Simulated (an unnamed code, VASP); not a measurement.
# Ti (Titanium) in two plane-wave programs, part 2 of 2

One calculation is typed for both programs; each brings its own data sets. How far apart do they land? The cell is taken from a series of runs on this material, whose earlier steps may have relaxed, scaled, displaced or heated it; both programs get it as it stands.

VASP 6.6.1 and the unnamed code.

So far: The structure; VASP: zone-centre phonons, LDA.

### 3. The unnamed code: zone-centre phonons, LDA

Level of this step: the unnamed code beside VASP: Kohn-Sham DFT, plane waves, LDA (unnamed code).

The unnamed code runs on its PAW soft_1 files.

The same cell, functional (in two slightly different forms), mesh and smearing now go to the unnamed code, which takes its cutoff from its data sets.

input.yaml reads:

```yaml
crystal:
  lattice:
    - [2.8824050339, 0.0, 0.0]
    - [-1.441202517, 2.4962359834, 0.0]
    - [0.0, 0.0, 4.443314096]
  atoms:
    - { symbol: Ti, position: [0.333333363, 0.666666637, 0.25] }
    - { symbol: Ti, position: [0.666666637, 0.333333363, 0.75] }
kpoints:
  mp_grid: { grid: [18, 18, 12] }
hamiltonian:
  xc: lda
  pseudopotentials: { kind: paw, paw: { folder: soft_1 }, xc_functional: pbe }
scf:
  occupations: { method: methfessel_paxton, width: 0.2 }
output:
  eigenvalues: true
phonons:
  method: dfpt
```

The run is started by

```
$ dft run input.yaml --threads 4 --pin off --max-ram 10240MiB --backend cpu --events-out ev --progress --plain --runs-dir out
```

Numbers of over 12 decimals in the logs are rounded to 6 here.

Output:

```text
zone centre: on kpoints.mp_grid the ground state, and the responses unless they are solved on pairs of k-points, stand on 637 of the mesh's 3888 k-points, reduced under 4 symmetry operations, with k and −k counted as one. Each operation leaves every solved displacement unchanged or reverses it
Engine: dft, x86_64-unknown-linux-gnu
Pseudopotentials: kind: paw
Pseudopotential: Ti, paw, valence charge 12, recommended cutoff 420 eV (normal), soft_1/Ti.paw
Functional definition: SPW92
  exchange = slater_x
  correlation = pw_c
Crystal: 2 atoms, lattice volume = 31.970 Å³
Basis set: ecut = 420 eV, 627 PW (Γ), exchange–correlation on 40×40×60 points (8 copies of the dense FFT grid, shifted against one another)
Bands: 16, of which v1, the nominal top of the filled ones, is band 12 counted from 1 (11 counted from 0)
Symmetry: 24 space group operations
k-points: 637 of 3888 (irreducible under 4 space group operations, time reversal used)
Non-local potential: Ti, projectors of the file, l = 0: 3, l = 1: 2, l = 2: 3, l = 3: 1
PAW form: soft (Blöchl's): semilocal exchange-correlation on the pseudo side does not see the compensation charge
PAW frozen core: Ti, regenerated for the run's functional, and the local potential with it (the file was generated under x = pbe(κ = 0.804, μ = 0.219515), c = pbe(β = 0.066725))
PAW one-centre angular grid: Ti, 590 points (default); XC on 64 Gauss nodes
Initial density: superposition of atomic densities (chi_scale 0.1, normalization cell)
Initial wavefunctions: pseudopotential atomic-orbital guess
Functional: x = slater, c = lda
SCF iter   1: F=—  HF=-4901.019264 eV  |F-HF|=—  |Δ(HF+E_count)|=         —  Δρ=6.12e-2  dr2=1.18e0  ethr=3.10e-3  ⟨swp⟩=4.4  Hψ=90106  notcnv=0
automatic band count: the SCF goes on with 20 bands, as 16 were too few: they end inside the smearing window of the response
preconditioner: auto → none  [metal: Δε(μ)=0.023 eV  Ē_g=4.837 eV  σ=0.200 eV  W_gap=0.10  n_scr=8 (ndim 8)  ℏωp=18.6 eV  f_vac=0.000  D(μ)=1.57/eV (n_scr^D=22)  sad-step TF]
SCF iter   2: F=—  HF=-4900.741795 eV  |F-HF|=—  |Δ(HF+E_count)|=   2.77e-1  S|Δr|=    0.00e0  Δρ=3.45e-2  dr2=3.96e-1  ethr=3.10e-3  ⟨swp⟩=2.0  Hψ=21465  notcnv=0  defer=862
SCF iter   3: F=—  HF=-4900.609473 eV  |F-HF|=—  |Δ(HF+E_count)|=   1.32e-1  S|Δr|=    0.00e0  Δρ=1.25e-3  dr2=3.05e-4  ethr=1.65e-3  ⟨swp⟩=2.8  Hψ=21912  notcnv=0  defer=861
SCF iter   4: F=—  HF=-4900.609523 eV  |F-HF|=—  |Δ(HF+E_count)|=   4.98e-5  S|Δr|=    0.00e0  Δρ=9.98e-5  dr2=1.84e-6  ethr=1.27e-6  ⟨swp⟩=2.6  Hψ=21824  notcnv=0  defer=825
SCF iter   5: F=—  HF=-4900.609528 eV  |F-HF|=—  |Δ(HF+E_count)|=   4.52e-6  S|Δr|=    0.00e0  Δρ=5.00e-5  dr2=5.64e-7  ethr=7.65e-9  ⟨swp⟩=2.0  Hψ=20319  notcnv=0  defer=825
SCF iter   6: F=—  HF=-4900.609528 eV  |F-HF|=—  |Δ(HF+E_count)|=   1.69e-7  S|Δr|=    0.00e0  Δρ=8.22e-6  dr2=1.06e-8  ethr=2.35e-9  ⟨swp⟩=3.0  Hψ=19917  notcnv=0  defer=825
SCF iter   7: F=—  HF=-4900.609528 eV  |F-HF|=—  |Δ(HF+E_count)|=   5.07e-9  S|Δr|=    0.00e0  Δρ=8.03e-7  dr2=1.18e-10  ethr=4.44e-11  ⟨swp⟩=2.9  Hψ=19974  notcnv=0  defer=825
SCF iter   8: F=-4900.609528 eV  HF=-4900.609528 eV  |F-HF|=0.00e0  |Δ(HF+E_count)|=  7.09e-11  S|Δr|=    0.00e0  Δρ=3.08e-8  dr2=1.78e-13  ethr=1.00e-12  ⟨swp⟩=8.8  Hψ=50026  notcnv=0
SCF 1 converged in 8 iterations: F = -4900.609528 eV  dr2 = 1.78e-13
  greatest PAW one-centre occupation: 0.998 electrons in one spin orbital (limit 2), on the Ti atom at site 1 (counted from 0), in its partial waves of l = 0
DFPT response loops at Γ: preconditioner auto → Kerker (q_TF=auto, 2.601 Å⁻¹) (partly filled bands, converged f_vac=0.000); β = 1.00, the filter's whole step (`scf.mixing.beta` (0.50) is not read by the response loops under this deck's `scf.mixing.preconditioner`; to damp them name `kerker` or `kerker_dos`, under which they read `scf.mixing.beta`, and type it under 1.00, their step now; both keys bind the ground state too); Broyden in place of MSR1
SCF converged after 8 iterations
Stability not checked: this state was not tested for a lower state beside it, because cold or Methfessel-Paxton smearing, or corrected tetrahedra, fill the levels in a way that the test cannot read (fill_not_monotonic; see scf.lower_state_search)
Free energy (F): -4900.609528 eV
Harris-Foulkes:  -4900.609528 eV  (|F-HF|=0.00e0)
Internal energy: -4900.613605 eV  (E = F + TS)
E sigma→0 (E₀):  -4900.610547 eV
Entropy (-TS):   0.004078 eV (2.039 meV/atom)
Fermi energy:    14.334812 eV
Step filling:    the computed levels leave a gap of 0.0000 eV = 0.0 smearing widths at the electron count; against every level under it full and every level over it empty, smearing changes F+E_penalty+E_count by +1.798 meV and its σ→0 estimate by +0.779 meV
--- Per-component energies (eV) ---
  E_band       = -285.246531
  E_kinetic    = 566.218001
  E_local      = -1664.186275  (includes V_loc(G=0)·N_el)
  E_nonlocal   = 130.299860
  E_hartree    = 662.627148
  E_xc         = -231.397344
  E_vxc        = -291.573406  (∫ρ·V_xc dr)
  E_paw        = -1988.548310  (= ΣΔE_a)
  E_vpaw       = -351.258868  (= ΣTr[D̂ρ^β])
  E_aug_tail   = -0.000156  (compensation charges beyond the density's cutoff)
  E_ewald      = -2376.278430
  E_core_change = 0.651901  (= ΣΔE_core)
  E_smearing   = 0.004078  (= −TS)
  E_closure    = 0.000000  (closes the sum)
  Σ components = -4900.609528   (vs F -4900.609528, Δ=0.00e0)
--- Band table (eV; the first three rows and the last of 637) ---
  k-point 0: bands = [... 8 lower, 8.0428, 11.4324, 15.0629, 15.0629, 15.4323, 15.6810, 15.6810, 15.7050, ... 4 higher]
  k-point 1: bands = [... 8 lower, 8.1089, 11.4212, 15.0141, 15.0141, 15.3933, 15.5656, 15.6363, 15.6363, ... 4 higher]
  k-point 2: bands = [... 8 lower, 8.3040, 11.3722, 14.9198, 14.9198, 15.2212, 15.2807, 15.5165, 15.5165, ... 4 higher]
  k-point 636: bands = [... 8 lower, 12.1838, 12.1838, 13.7277, 13.7277, 14.2219, 14.2219, 15.9710, 15.9710, ... 4 higher]
--- Phonons (Γ-DFPT): 2 representative perturbations + reference, on 637 of 3888 k-points (Σ response iterations 6) ---
  k mesh reduced under 4 symmetry operations, with k and −k counted as one. Each operation leaves every solved displacement unchanged or reverses it
  ASR residual: 1.385e-5 → 0.000e0 eV/Å²; symmetrization residual: 4.731e-10 eV/Å²
  ASR residual per site (eV/Å²): 1.38e-5 1.38e-5
  Γ frequencies (cm⁻¹): 0.00 0.00 0.00 116.00 116.00 229.38
  non-analytic LO–TO correction: not included (Born effective charges unavailable; polar crystals: no LO–TO splitting at Γ)
```

The job ended after 79 s (4 threads of Intel Xeon at 2.50GHz (Skylake/Cascade Lake), shared host; peak memory 1.4 GiB).

In the SCF lines HF is the Harris–Foulkes energy and dr2 the Hartree energy of the density residual, in eV; the loop may stop once dr2 is under the threshold and the program's other checks hold. Hψ counts applications of the Hamiltonian.

### 4. Comparison

Known differences besides the potentials themselves: the cutoff is 420 eV in the unnamed code and 500 eV in VASP; VASP's log shows a relativistic correction to its local exchange, the unnamed code's none. Total energies have different zeros and are not compared.

Both answers:

```
                  quantity  unnamed  VASP  difference
optical mode 1 to 2 (cm⁻¹)   116.0  115.3     +0.56 %
     optical mode 3 (cm⁻¹)   229.4  230.8     -0.63 %
```

Modes are paired by rising frequency, not by their patterns, so a pair may set unlike modes beside each other; they are those without the splitting of longitudinal modes.

### 5. Outcome

- r.m.s. difference of the optical zone-centre modes, each program's sorted by frequency (zone-centre phonons, LDA): 0.99 cm⁻¹
- difference in optical mode 3 (zone-centre phonons, LDA): -0.6 %

In words: The r.m.s. difference of the optical zone-centre modes, each program's sorted by frequency is 0.99 cm⁻¹ (zone-centre phonons, LDA). Among the rows given in per cent, the largest difference of the zone-centre phonons, LDA pair is in optical mode 3, -0.6 %. Such differences can come from data sets, numerical settings and the points named under the comparisons, not from the functional's error against experiment.

[Lines on the potential files, build, host, timing and source positions are cut from VASP's logs without a mark.]

[Logs are printed without paths, hosts, clocks, repeated set-up lines and the standing remarks that a program may print on its own settings, such as how far it seeks lower states.]

[Hosts, paths, dates, database ids (printed as entryN), source tags and the programs' standing remarks are cut or masked in the printed files.]

[VASP runs that did not converge can be left out without a line of their own.]
